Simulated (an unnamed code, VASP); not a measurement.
## LiH: VASP beside the unnamed code

One calculation is typed for both programs; each brings its own data sets. How far apart do they land? The cell is taken from a series of runs on this material, whose earlier steps may have relaxed, scaled, displaced or heated it; both programs get it as it stands.

Calculated with the unnamed code; plane waves, with VASP 6.6.1 beside it; PBE0.

### 1. The structure

It takes space group Fm-3m (No. 225, cubic). The conventional cell has a = 4.074 Å, b = 4.074 Å, c = 4.074 Å, α = 90.00°, β = 90.00°, γ = 90.00°. Li has 6 H at 2.04 Å nearest. Nearest to H lie 6 Li at 2.04 Å. Farther neighbours are not listed.

### 2. VASP: G0W0 gap, PBE0

Quasiparticle shifts depend on high empty states and on the cores, so they are the hardest test of two PAW sets.

Lines of VASP's logs that name or quote its potential files are left out.

The run reads the wave functions of an earlier VASP run, which isn't shown here.

File INCAR:

```
SYSTEM = LiH
PREC = Accurate
ENCUT = 460
ISMEAR = 0
SIGMA = 0.01
LREAL = .FALSE.
LHFCALC = .TRUE.
AEXX = 0.25
GGA = PE
LASPH = .TRUE.
NBANDS = 52
PRECFOCK = Fast
ALGO = EVGW0
NELMGW = 1
ENCUTGW = 120
NOMEGA = 64
NBANDSGW = 10
LWAVE = .FALSE.
LCHARG = .FALSE.
```

File POSCAR:

```
LiH
1.0
    0.0000000000      2.0367500000      2.0367500000
    2.0367500000      0.0000000000      2.0367500000
    2.0367500000      2.0367500000      0.0000000000
Li H
1 1
Direct
    0.0000000000      0.0000000000      0.0000000000
    0.5000000000      0.5000000000      0.5000000000
```

File KPOINTS:

```
Automatic mesh
0
Gamma
6 6 6
0 0 0
```

The projector-augmented-wave data sets are Li_sv_GW and H_GW (PBE family, release 64).

The run is started by

```
export OMP_NUM_THREADS=3
mpirun -np 1 vasp_std
```

Numbers of over 12 decimals in the logs are rounded to 6 here.

The program printed:

```text
[banner, memory and clock lines left out]
running    1 mpi-ranks, on    1 nodes
 distrk:  each k-point on    1 cores,    1 groups
 distr:  one band on    1 cores,    1 groups
 Offloading initialized ...    1 GPUs detected
 POSCAR found type information on POSCAR LiH
 POSCAR found :  2 types and       2 ions
|                                                                             |
|           W    W    AA    RRRRR   N    N  II  N    N   GGGG   !!!           |
|           W    W   A  A   R    R  NN   N  II  NN   N  G    G  !!!           |
|           W    W  A    A  R    R  N N  N  II  N N  N  G       !!!           |
|           W WW W  AAAAAA  RRRRR   N  N N  II  N  N N  G  GGG   !            |
|           WW  WW  A    A  R   R   N   NN  II  N   NN  G    G                |
|           W    W  A    A  R    R  N    N  II  N    N   GGGG   !!!           |
|                                                                             |
|     The default for ENCUTGWSOFT is different in this version of VASP.       |
|     please manually set ENCUTGWSOFT =120 in the INCAR file.                 |
|                                                                             |

 LDA part: xc-table for (Slater+PW92), standard interpolation
 found WAVECAR, reading the header
 POSCAR, INCAR and KPOINTS ok, starting setup
 FFT: planning ... GRIDC
 FFT: planning ... GRID_SOFT
 FFT: planning ... GRID
 reading WAVECAR
 the WAVECAR file was read successfully
 initial charge from wavefunction

 The Fermi energy was updated, please check that it is located mid-gap
 values below the HOMO (VB) or above the LUMO (CB) will cause erroneous energies
 E-fermi :   0.6325

 calculate exact exchange contribution
 the WAVEDER file was read successfully
energies w=
    0.000    0.000    1.167    0.000    2.332    0.000    3.493    0.000
    4.646    0.000    5.791    0.000    6.926    0.000    8.048    0.000
    9.158    0.000   10.254    0.000   11.335    0.000   12.403    0.000
   13.457    0.000   14.497    0.000   15.524    0.000   16.539    0.000
   17.544    0.000   18.538    0.000   19.524    0.000   20.503    0.000
   21.476    0.000   22.446    0.000   23.414    0.000   24.382    0.000
   25.351    0.000   26.325    0.000   27.305    0.000   28.293    0.000
   29.292    0.000   30.305    0.000   31.334    0.000   32.383    0.000
   33.454    0.000   34.552    0.000   35.679    0.000   36.841    0.000
   38.042    0.000   39.287    0.000   40.583    0.000   41.935    0.000
   43.351    0.000   44.841    0.000   46.413    0.000   48.078    0.000
   49.851    0.000   51.744    0.000   53.778    0.000   55.971    0.000
   58.350    0.000   60.943    0.000   63.787    0.000   66.926    0.000
   70.415    0.000   74.320    0.000   78.727    0.000   83.746    0.000
   89.520    0.000   96.236    0.000  104.151    0.000  113.620    0.000
  125.148    0.000  139.488    0.000  157.796    0.000  181.966    0.000
 responsefunction array rank=      59
 LDA part: xc-table for (Slater+PW92), standard interpolation

 allocating  64 responsefunctions rank=    59
 shmem allocating  64 responsefunctions rank=    59
 response function shared by NCSHMEM nodes    1
 Doing            64  frequencies on each core in blocks of            64
NQ=   1    0.0000    0.0000    0.0000,
|.........|.........|.........|.........|.........|.........|.........|.........
 performed         59000 updates of chi_q(r,r)
 total number of BLAS operations          1.67 Gflops
NQ=   2    0.1667    0.0000    0.0000,
|.........|.........|.........|.........|.........|.........|.........|.........
 performed        214000 updates of chi_q(r,r)
 total number of BLAS operations          5.85 Gflops
NQ=   3    0.3333    0.0000    0.0000,
|.........|.........|.........|.........|.........|.........|.........|.........
 performed        369000 updates of chi_q(r,r)
 total number of BLAS operations          8.48 Gflops
NQ=   4    0.5000    0.0000    0.0000,
|.........|.........|.........|.........|.........|.........|.........|.........
 performed        472000 updates of chi_q(r,r)
 total number of BLAS operations         10.72 Gflops
NQ=   5    0.1667    0.1667    0.0000,
|.........|.........|.........|.........|.........|.........|.........|.........
 performed        603000 updates of chi_q(r,r)
 total number of BLAS operations         13.91 Gflops
NQ=   6    0.3333    0.1667    0.0000,
|.........|.........|.........|.........|.........|.........|.........|.........
 performed        845000 updates of chi_q(r,r)
 total number of BLAS operations         18.96 Gflops
NQ=   7    0.5000    0.1667    0.0000,
|.........|.........|.........|.........|.........|.........|.........|.........
 performed       1087000 updates of chi_q(r,r)
 total number of BLAS operations         24.02 Gflops
NQ=   8   -0.3333    0.1667    0.0000,
|.........|.........|.........|.........|.........|.........|.........|.........
 performed       1329000 updates of chi_q(r,r)
 total number of BLAS operations         29.47 Gflops
NQ=   9   -0.1667    0.1667    0.0000,
|.........|.........|.........|.........|.........|.........|.........|.........
 performed       1517000 updates of chi_q(r,r)
 total number of BLAS operations         33.72 Gflops
NQ=  10    0.3333    0.3333    0.0000,
|.........|.........|.........|.........|.........|.........|.........|.........
 performed       1648000 updates of chi_q(r,r)
 total number of BLAS operations         36.56 Gflops
NQ=  11    0.5000    0.3333    0.0000,
|.........|.........|.........|.........|.........|.........|.........|.........
 performed       1890000 updates of chi_q(r,r)
 total number of BLAS operations         41.04 Gflops
NQ=  12   -0.3333    0.3333    0.0000,
|.........|.........|.........|.........|.........|.........|.........|.........
 performed       2078000 updates of chi_q(r,r)
 total number of BLAS operations         45.12 Gflops
NQ=  13    0.5000    0.5000    0.0000,
|.........|.........|.........|.........|.........|.........|.........|.........
 performed       2169000 updates of chi_q(r,r)
 total number of BLAS operations         46.80 Gflops
NQ=  14    0.5000    0.3333    0.1667,
|.........|.........|.........|.........|.........|.........|.........|.........
 performed       2413000 updates of chi_q(r,r)
 total number of BLAS operations         51.32 Gflops
NQ=  15   -0.3333    0.3333    0.1667,
|.........|.........|.........|.........|.........|.........|.........|.........
 performed       2630000 updates of chi_q(r,r)
 total number of BLAS operations         55.68 Gflops
NQ=  16   -0.3333    0.5000    0.1667,
|.........|.........|.........|.........|.........|.........|.........|.........
 performed       2818000 updates of chi_q(r,r)
 total number of BLAS operations         59.45 Gflops
 resolving degeneracies of screened two electron integrals

 calculate QP shifts <psi_nk| G(iteration)W_0 |psi_nk>: iteration 1
 entering main loop
```

From OUTCAR (step 2):

```text
ion  position               nearest neighbor table
   1  0.000  0.000  0.000-
   2  0.500  0.500  0.500-

  LATTYP: Found a face centered cubic cell.
 ALAT       =     4.0735000000

 Subroutine GETGRP returns: Found 48 space group operations
 (whereof 48 operations were pure point group operations)

The static configuration has the point symmetry O_h .

 Found     16 irreducible k-points:

   k-points           NKPTS =     16   k-points in BZ     NKDIM =    216   number of bands    NBANDS=     52

   dimension x,y,z NGX =    20 NGY =   20 NGZ =   20
   dimension x,y,z NGXF=    40 NGYF=   40 NGZF=   40

   ENCUT  =  460.0 eV  33.81 Ry    5.81 a.u.   5.04  5.04  5.04*2*pi/ulx,y,z

   NELECT =       4.0000    total number of electrons

  energy-cutoff  :      460.00
  volume of cell :       16.90
      direct lattice vectors                 reciprocal lattice vectors
     0.000000000  2.036750000  2.036750000    -0.245489137  0.245489137  0.245489137
     2.036750000  0.000000000  2.036750000     0.245489137 -0.245489137  0.245489137
     2.036750000  2.036750000  0.000000000     0.245489137  0.245489137 -0.245489137

 k-points in reciprocal lattice and weights: Automatic mesh
   0.00000000  0.00000000  0.00000000       0.005
   0.16666667  0.00000000  0.00000000       0.037
   0.33333333  0.00000000  0.00000000       0.037
   0.50000000  0.00000000  0.00000000       0.019
   0.16666667  0.16666667  0.00000000       0.028
   0.33333333  0.16666667  0.00000000       0.111
   0.50000000  0.16666667  0.00000000       0.111
  -0.33333333  0.16666667  0.00000000       0.111
  -0.16666667  0.16666667  0.00000000       0.056
[...]
-0.33333333  0.33333333  0.16666667       0.111
  -0.33333333  0.50000000  0.16666667       0.056

 E-fermi :   0.6325

 QP shifts <psi_nk| G(iteration)W_0 |psi_nk>: iteration 1
 for sc-GW calculations column KS-energies equals QP-energies in previous step
 and V_xc(KS)=  KS-energies - (<T + V_ion + V_H > + <T+V_H+V_ion>^1  + <V_x>^1)
 k-point   1 :       0.0000    0.0000    0.0000
  band No.  KS-energies  QP-energies   sigma(KS)   V_xc(KS)     V^pw_x(r,r')   Z            occupation Imag(sigma)
      1     -49.1073     -54.5902     -38.7053     -31.7303     -43.3191       0.7861       2.0000       0.2049
      2      -7.6409      -8.3380     -12.6347     -11.6942     -15.7232       0.7412       2.0000       0.3296
      3      16.3410      16.4919      -9.9977     -10.1985      -4.6821       0.7513       0.0000      -0.7724
      4      18.0633      18.4071      -7.0064      -7.4418      -2.3038       0.7897       0.0000      -0.4978
      5      18.0633      18.4071      -7.0064      -7.4418      -2.3038       0.7897       0.0000      -0.4978
      6      18.0633      18.4071      -7.0064      -7.4418      -2.3038       0.7897       0.0000      -0.4978
    ...

 k-point   2 :       0.1667    0.0000    0.0000
  band No.  KS-energies  QP-energies   sigma(KS)   V_xc(KS)     V^pw_x(r,r')   Z            occupation Imag(sigma)
      1     -49.1094     -54.5587     -38.7337     -31.7639     -43.3495       0.7818       2.0000       0.2049
      2      -7.0986      -7.7961     -12.5324     -11.6020     -15.4285       0.7497       2.0000       0.2974
      3      12.6137      12.8109      -7.8495      -8.1028      -3.4107       0.7786       0.0000      -0.3675
      4      16.2293      16.3482      -8.4056      -8.5604      -3.3057       0.7687       0.0000      -0.7132
      5      17.2200      17.4754      -6.8596      -7.1825      -2.1457       0.7907       0.0000      -0.5320
      6      17.2200      17.4754      -6.8596      -7.1825      -2.1457       0.7907       0.0000      -0.5320
    ...

 k-point   3 :       0.3333    0.0000    0.0000
  band No.  KS-energies  QP-energies   sigma(KS)   V_xc(KS)     V^pw_x(r,r')   Z            occupation Imag(sigma)
      1     -49.0907     -54.5674     -38.7688     -31.8041     -43.3825       0.7864       2.0000       0.2041
      2      -5.6255      -6.3282     -12.3348     -11.4231     -14.7335       0.7708       2.0000       0.2242
      3       7.3227       7.5569      -7.3990      -7.6882      -3.7018       0.8100       0.0000      -0.1849
      4      14.5148      14.6414      -8.4280      -8.5932      -3.4999       0.7662       0.0000      -0.5720
      5      16.5889      16.7941      -6.7509      -7.0100      -2.0042       0.7920       0.0000      -0.5458
      6      16.5889      16.7941      -6.7509      -7.0100      -2.0042       0.7920       0.0000      -0.5458
    ...

 k-point   4 :       0.5000    0.0000    0.0000
  band No.  KS-energies  QP-energies   sigma(KS)   V_xc(KS)     V^pw_x(r,r')   Z            occupation Imag(sigma)
      1     -49.0783     -54.5951     -38.7815     -31.8207     -43.3935       0.7926       2.0000       0.2036
      2      -4.4891      -5.1970     -12.3095     -11.4014     -14.3815       0.7797       2.0000       0.1816
      3       4.8341       5.0665      -7.3125      -7.5946      -3.9682       0.8239       0.0000      -0.1454
      4      13.8707      14.0055      -8.3736      -8.5507      -3.5315       0.7612       0.0000      -0.5125
      5      16.6458      16.8343      -6.6767      -6.9151      -1.8544       0.7904       0.0000      -0.5692
      6      16.6458      16.8343      -6.6767      -6.9151      -1.8544       0.7904       0.0000      -0.5692
    ...

[... 4 further parts left out ...]
```

(Part 1 of 2 ends here.)

[Lines on the potential files, build, host, timing and source positions are cut from VASP's logs without a mark.]

[Logs are printed without paths, hosts, clocks, repeated set-up lines and the standing remarks that a program may print on its own settings, such as how far it seeks lower states.]

[Hosts, paths, dates, database ids (printed as entryN), source tags and the programs' standing remarks are cut or masked in the printed files.]

[VASP runs that did not converge can be left out without a line of their own.]
